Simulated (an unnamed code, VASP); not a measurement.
# B28P27 (start site: B_i (4-fold void)) in two plane-wave programs, part 2 of 2

Wanted: the spread between two codes on one cell, functional and k mesh. Of the first pair: The structure shown is the start of the unnamed-code relaxation below; VASP solves that cell, so the two are compared at the walk's first step.

VASP 6.6.1 and the unnamed code.

So far. Step 3 (VASP: single point, r2SCAN, start cell, pair 1): The run ends at a pressure of -7.58 GPa, with forces up to 3.5 eV/Å.

## (4) Side by side

Known differences besides the potentials themselves: VASP keeps PBE cores, the unnamed code makes them for the functional; fixed occupations in the unnamed code, narrow Gaussian smearing in VASP; the cutoff is 500 eV in the unnamed code and 460 eV in VASP (PREC = Accurate, projectors in real space). Total energies have different zeros and are not compared.

Forces on 7 of the 55 atoms, those with the largest forces and the largest differences (eV/Å; atoms numbered as in POSCAR):

```csv
atom,"unnamed code x, y, z","VASP x, y, z"
B24,"-1.032, 1.369, -1.195","-1.032, 1.359, -1.193"
P39,"-0.231, -1.661, -0.983","-0.228, -1.645, -0.983"
P42,"1.797, -0.822, 1.619","1.783, -0.809, 1.608"
P48,"1.234, 0.020, 2.132","1.235, 0.025, 2.104"
P49,"1.062, 1.401, -0.896","1.061, 1.395, -0.896"
P54,"-1.669, 0.590, -0.852","-1.649, 0.590, -0.857"
P55,"-0.795, 3.390, 0.216","-0.795, 3.361, 0.220"
```

The forces differ by 6.0 meV/Å r.m.s., which is 0.7 % of the r.m.s. force of 0.813 eV/Å (both taken over all components). The cell carries a charge of +3 e against a uniform background, so its pressure also hangs on how the neutralising background is counted, and in a defect's cell a gap may be the spacing between its levels.

## (5) the unnamed code: relaxation, r2SCAN

This run makes the geometry at which the two programs are then compared.

The structure compared here is the end of the unnamed-code relaxation.

This is the run of step 2 again, met here at its other cell.

## (6) VASP: single point, r2SCAN, relaxed atoms in a fixed cell, pair 2

The same cell, functional and mesh now go to VASP, with its own data sets.

File INCAR:

```
SYSTEM = B28P27
PREC = Accurate
ENCUT = 460
EDIFF = 1E-06
NELM = 120
ISMEAR = 0
SIGMA = 0.01
LREAL = Auto
ALGO = Normal
METAGGA = R2SCAN
LASPH = .TRUE.
NELECT = 216
NBANDS = 152
LORBIT = 11
LWAVE = .FALSE.
LCHARG = .FALSE.
ISIF = 2
ISYM = 0
GGA_COMPAT = .FALSE.
LMIXTAU = .TRUE.
KPAR = 4
```

File POSCAR:

```
B28P27
1.0
    0.0000000000      6.8045562300      6.8045562300
    6.8045562300      0.0000000000      6.8045562300
    6.8045562300      6.8045562300      0.0000000000
B P
28 27
Direct
    0.0012700600      0.0017727334      0.0007877176
    0.0011272296      0.0020287732      0.3297644116
    0.9955434151      0.0011196669      0.6687640554
    0.0004616933      0.3330691949      0.9999389615
    0.0010601303      0.3340180580      0.3296531580
    0.0012036689      0.3340311609      0.6685890421
    0.0015448718      0.6622271585      0.0011556976
    0.0011019854      0.6663227516      0.3329248256
    0.0014076740      0.6625947536      0.6686504972
    0.3300038614      0.0018679856      0.0008781910
    0.3331110476      0.0008154035      0.3319865907
    0.3328333185      0.0007691476      0.6672678895
    0.3298146447      0.3341714270      0.0008108490
    0.3335777916      0.3338852518      0.3328611351
    0.3301161618      0.3341209313      0.6686302423
    0.3335902292      0.6662740018      0.0004516445
    0.3335339339      0.6663328451      0.3329417802
    0.3323435987      0.6662427051      0.6672373918
    0.6695357329      0.0017783036      0.9935238707
    0.6678777903      0.0007944386      0.3320327838
    0.6683051717      0.0008136141      0.6682861240
    0.6691590122      0.3340211956      0.0007433573
    0.6692010565      0.3339890011      0.3297858815
    0.6677088112      0.3309596824      0.6676156931
    0.6690843912      0.6624783990      0.0010729502
    0.6678839019      0.6664505759      0.3315033423
    0.6678263002      0.6661886758      0.6672412038
    0.7499438992      0.0853404787      0.7497979485
    0.2500450375      0.2507389621      0.2505735441
    0.2501919362      0.2507036096      0.5826244242
    0.2485928374      0.2507894088      0.9173593690
    0.2497050086      0.5839774475      0.2502426695
    0.2502638394      0.5841409262      0.5826082414
    0.2503249417      0.5840873372      0.9169915471
    0.2500371111      0.9163519586      0.2506105833
    0.2526969435      0.9164855071      0.5820392017
    0.2501358810      0.9163887173      0.9170249632
    0.5823158081      0.2506627286      0.2505661623
    0.5783350130      0.2556388452      0.5787720960
    0.5780013231      0.2565200715      0.9209397773
    0.5823087058      0.5839791185      0.2506683437
    0.5815385050      0.5883294850      0.5815387214
    0.5822591229      0.5841634939      0.9169033200
    0.5822114204      0.9165675391      0.2522973624
    0.5821721855      0.9166727094      0.5823875274
    0.5784125365      0.9114550339      0.9217283101
    0.9170466383      0.2508103006      0.2488430048
    0.9207529119      0.2560053775      0.5786350451
    0.9169929733      0.2508022236      0.9172984196
    0.9166743022      0.5839635935      0.2507341414
    0.9164745087      0.5842822824      0.5826085868
    0.9171129906      0.5821038257      0.9174500905
    0.9165576140      0.9164273102      0.2506295396
    0.9214032478      0.9116516942      0.5790471984
    0.9223308617      0.9110892937      0.9218966347
```

File KPOINTS:

```
Points of the shifted mesh
8
Reciprocal
 0.2500000000  0.2500000000  0.2500000000 1
 0.2500000000  0.2500000000  0.7500000000 1
 0.2500000000  0.7500000000  0.2500000000 1
 0.2500000000  0.7500000000  0.7500000000 1
 0.7500000000  0.2500000000  0.2500000000 1
 0.7500000000  0.2500000000  0.7500000000 1
 0.7500000000  0.7500000000  0.2500000000 1
 0.7500000000  0.7500000000  0.7500000000 1
```

PAW data sets: B and P (PBE family, release 64).

Run with:

```
$ mpirun -np 8 vasp_std
```

Numbers of over 12 decimals in the logs are rounded to 6 here.

Log:

```text
[banner, memory and clock lines left out]
running    8 mpi-ranks, on    1 nodes
[...]
[... a notice as in an earlier step ...]

 [... a notice as in an earlier step ...]

 LDA part: xc-table for (None), standard interpolation
 POSCAR, INCAR and KPOINTS ok, starting setup
[...]
entering main loop
       N       E                     dE             d eps       ncg     rms          rms(c)
DAV:   1     0.468510984030E+03    0.46851E+03   -0.91192E+04  2432   0.119E+03
DAV:   2    -0.479112012454E+03   -0.94762E+03   -0.89279E+03  2952   0.215E+02
DAV:   3    -0.539670642641E+03   -0.60559E+02   -0.59614E+02  3024   0.508E+01
DAV:   4    -0.540920086599E+03   -0.12494E+01   -0.12406E+01  3056   0.778E+00
DAV:   5    -0.540950195961E+03   -0.30109E-01   -0.30042E-01  3008   0.110E+00BRMIX: very serious problems
 the old and the new charge density differ
 old charge density:   219.00000 new  216.00000
BRMIX: very serious problems
 the old and the new charge density differ
 old charge density:   219.00000 new  216.00000
BRMIX: very serious problems
 the old and the new charge density differ
 old charge density:   219.00000 new  216.00000
BRMIX: very serious problems
 the old and the new charge density differ
 old charge density:   219.00000 new  216.00000
    0.415E+01
DAV:   6    -0.512595271211E+03    0.28355E+02   -0.26935E+01  2824   0.112E+01    0.247E+01
DAV:   7    -0.485724751405E+03    0.26871E+02   -0.65767E+00  3008   0.599E+00    0.585E+00
DAV:   8    -0.490457771466E+03   -0.47330E+01   -0.90711E+00  2600   0.722E+00    0.291E+00
DAV:   9    -0.491989235523E+03   -0.15315E+01   -0.12092E+00  2680   0.317E+00    0.196E+00
[...]
DAV:  19    -0.492000355914E+03   -0.33605E-05   -0.12787E-06  1648   0.402E-03    0.917E-03
DAV:  20    -0.492000358090E+03   -0.21760E-05   -0.11188E-06  1544   0.345E-03    0.413E-03
DAV:  21    -0.492000358503E+03   -0.41345E-06   -0.28910E-07  1416   0.163E-03
   1 F= -.49200036E+03 E0= -.49200036E+03  d E =-.255320E-07
```

From OUTCAR (step 6):

```text
  Total      -31.7727947    -34.5593072    -34.0462506     -1.2318111      0.7404295     -1.0998430
  in kB      -80.7860887    -87.8711263    -86.5666190     -3.1320253      1.8826295     -2.7964809
  external PRESSURE =     -85.0746114 kB  Pullay stress =       0.0000000 kB

 POSITION                                       TOTAL-FORCE (eV/Angst)
 -----------------------------------------------------------------------------------
      0.01742      0.01400      0.02070        -0.001876      0.000306     -0.004537
      2.25771      2.25157      0.02148        -0.002999     -0.005804     -0.007651
      4.55826     11.32487      6.78185        -0.001260      0.003449      0.006577
      9.07053      6.80728      2.26953        -0.003514     -0.004528     -0.006582
      4.51599      2.25036      2.28006        -0.002815     -0.002259     -0.003231
      6.82239      4.55764      2.28112        -0.003761     -0.004499     -0.004504
      4.51403      0.01838      4.51667        -0.002714     -0.002680     -0.005054
      6.79944      2.27290      4.54153        -0.004737     -0.003468     -0.008980
      9.05853      4.55945      4.51824        -0.002359     -0.003608     -0.004031
      0.01869      2.25151      2.25824        -0.000184     -0.002040     -0.006490
      2.26457      4.52569      2.27222        -0.004690     -0.004601     -0.004732
      4.54570      6.80524      2.27002        -0.001428     -0.004117     -0.003046
      2.27941      2.24976      4.51813        -0.002048     -0.000861     -0.006159
      4.53691      4.53482      4.54179        -0.004569     -0.005611     -0.008172
[...]
-----------------------------------------------------------------------------------
    total drift:                                0.036601      0.029542      0.037769

  FREE ENERGIE OF THE ION-ELECTRON SYSTEM (eV)
  ---------------------------------------------------
  free  energy   TOTEN  =      -492.0003585034 eV

  energy  without entropy=     -492.0003584779  energy(sigma->0) =     -492.00035849

[... 1 part as in an earlier step ...]

[... 1 further part left out ...]
```

The run ends at a pressure of -8.51 GPa, with forces up to 0.023 eV/Å.

## (7) Side by side

Compared:

```csv
quantity,unnamed code,VASP,difference
gap on the k mesh (eV),0.068,0.068,0.000
```

The largest component of a force difference here is 18 meV/Å. A gap on the mesh is an upper bound, since the band edges may lie between its points. The cell carries a charge of +3 e against a uniform background, so its pressure also hangs on how the neutralising background is counted, and in a defect's cell a gap may be the spacing between its levels.

## (8) Results

```
r.m.s. force difference (single point, r2SCAN, start cell, pair 1)                            : 0.74 % of the r.m.s. force
difference in gap on the k mesh (single point, r2SCAN, relaxed atoms in a fixed cell, pair 2) : -3.4e-4 eV
```

What this shows: The r.m.s. force difference is 0.74 % of the r.m.s. force (single point, r2SCAN, start cell, pair 1), within the 3 % picked in this series as the mark of a large difference. Such differences can come from data sets, numerical settings and the points named under the comparisons, not from the functional's error against experiment.

[Lines on the potential files, build, host, timing and source positions are cut from VASP's logs without a mark.]

[Logs are printed without paths, hosts, clocks, repeated set-up lines and the standing remarks that a program may print on its own settings, such as how far it seeks lower states.]

[Hosts, paths, dates, database ids (printed as entryN), source tags and the programs' standing remarks are cut or masked in the printed files.]

[VASP runs that did not converge can be left out without a line of their own.]
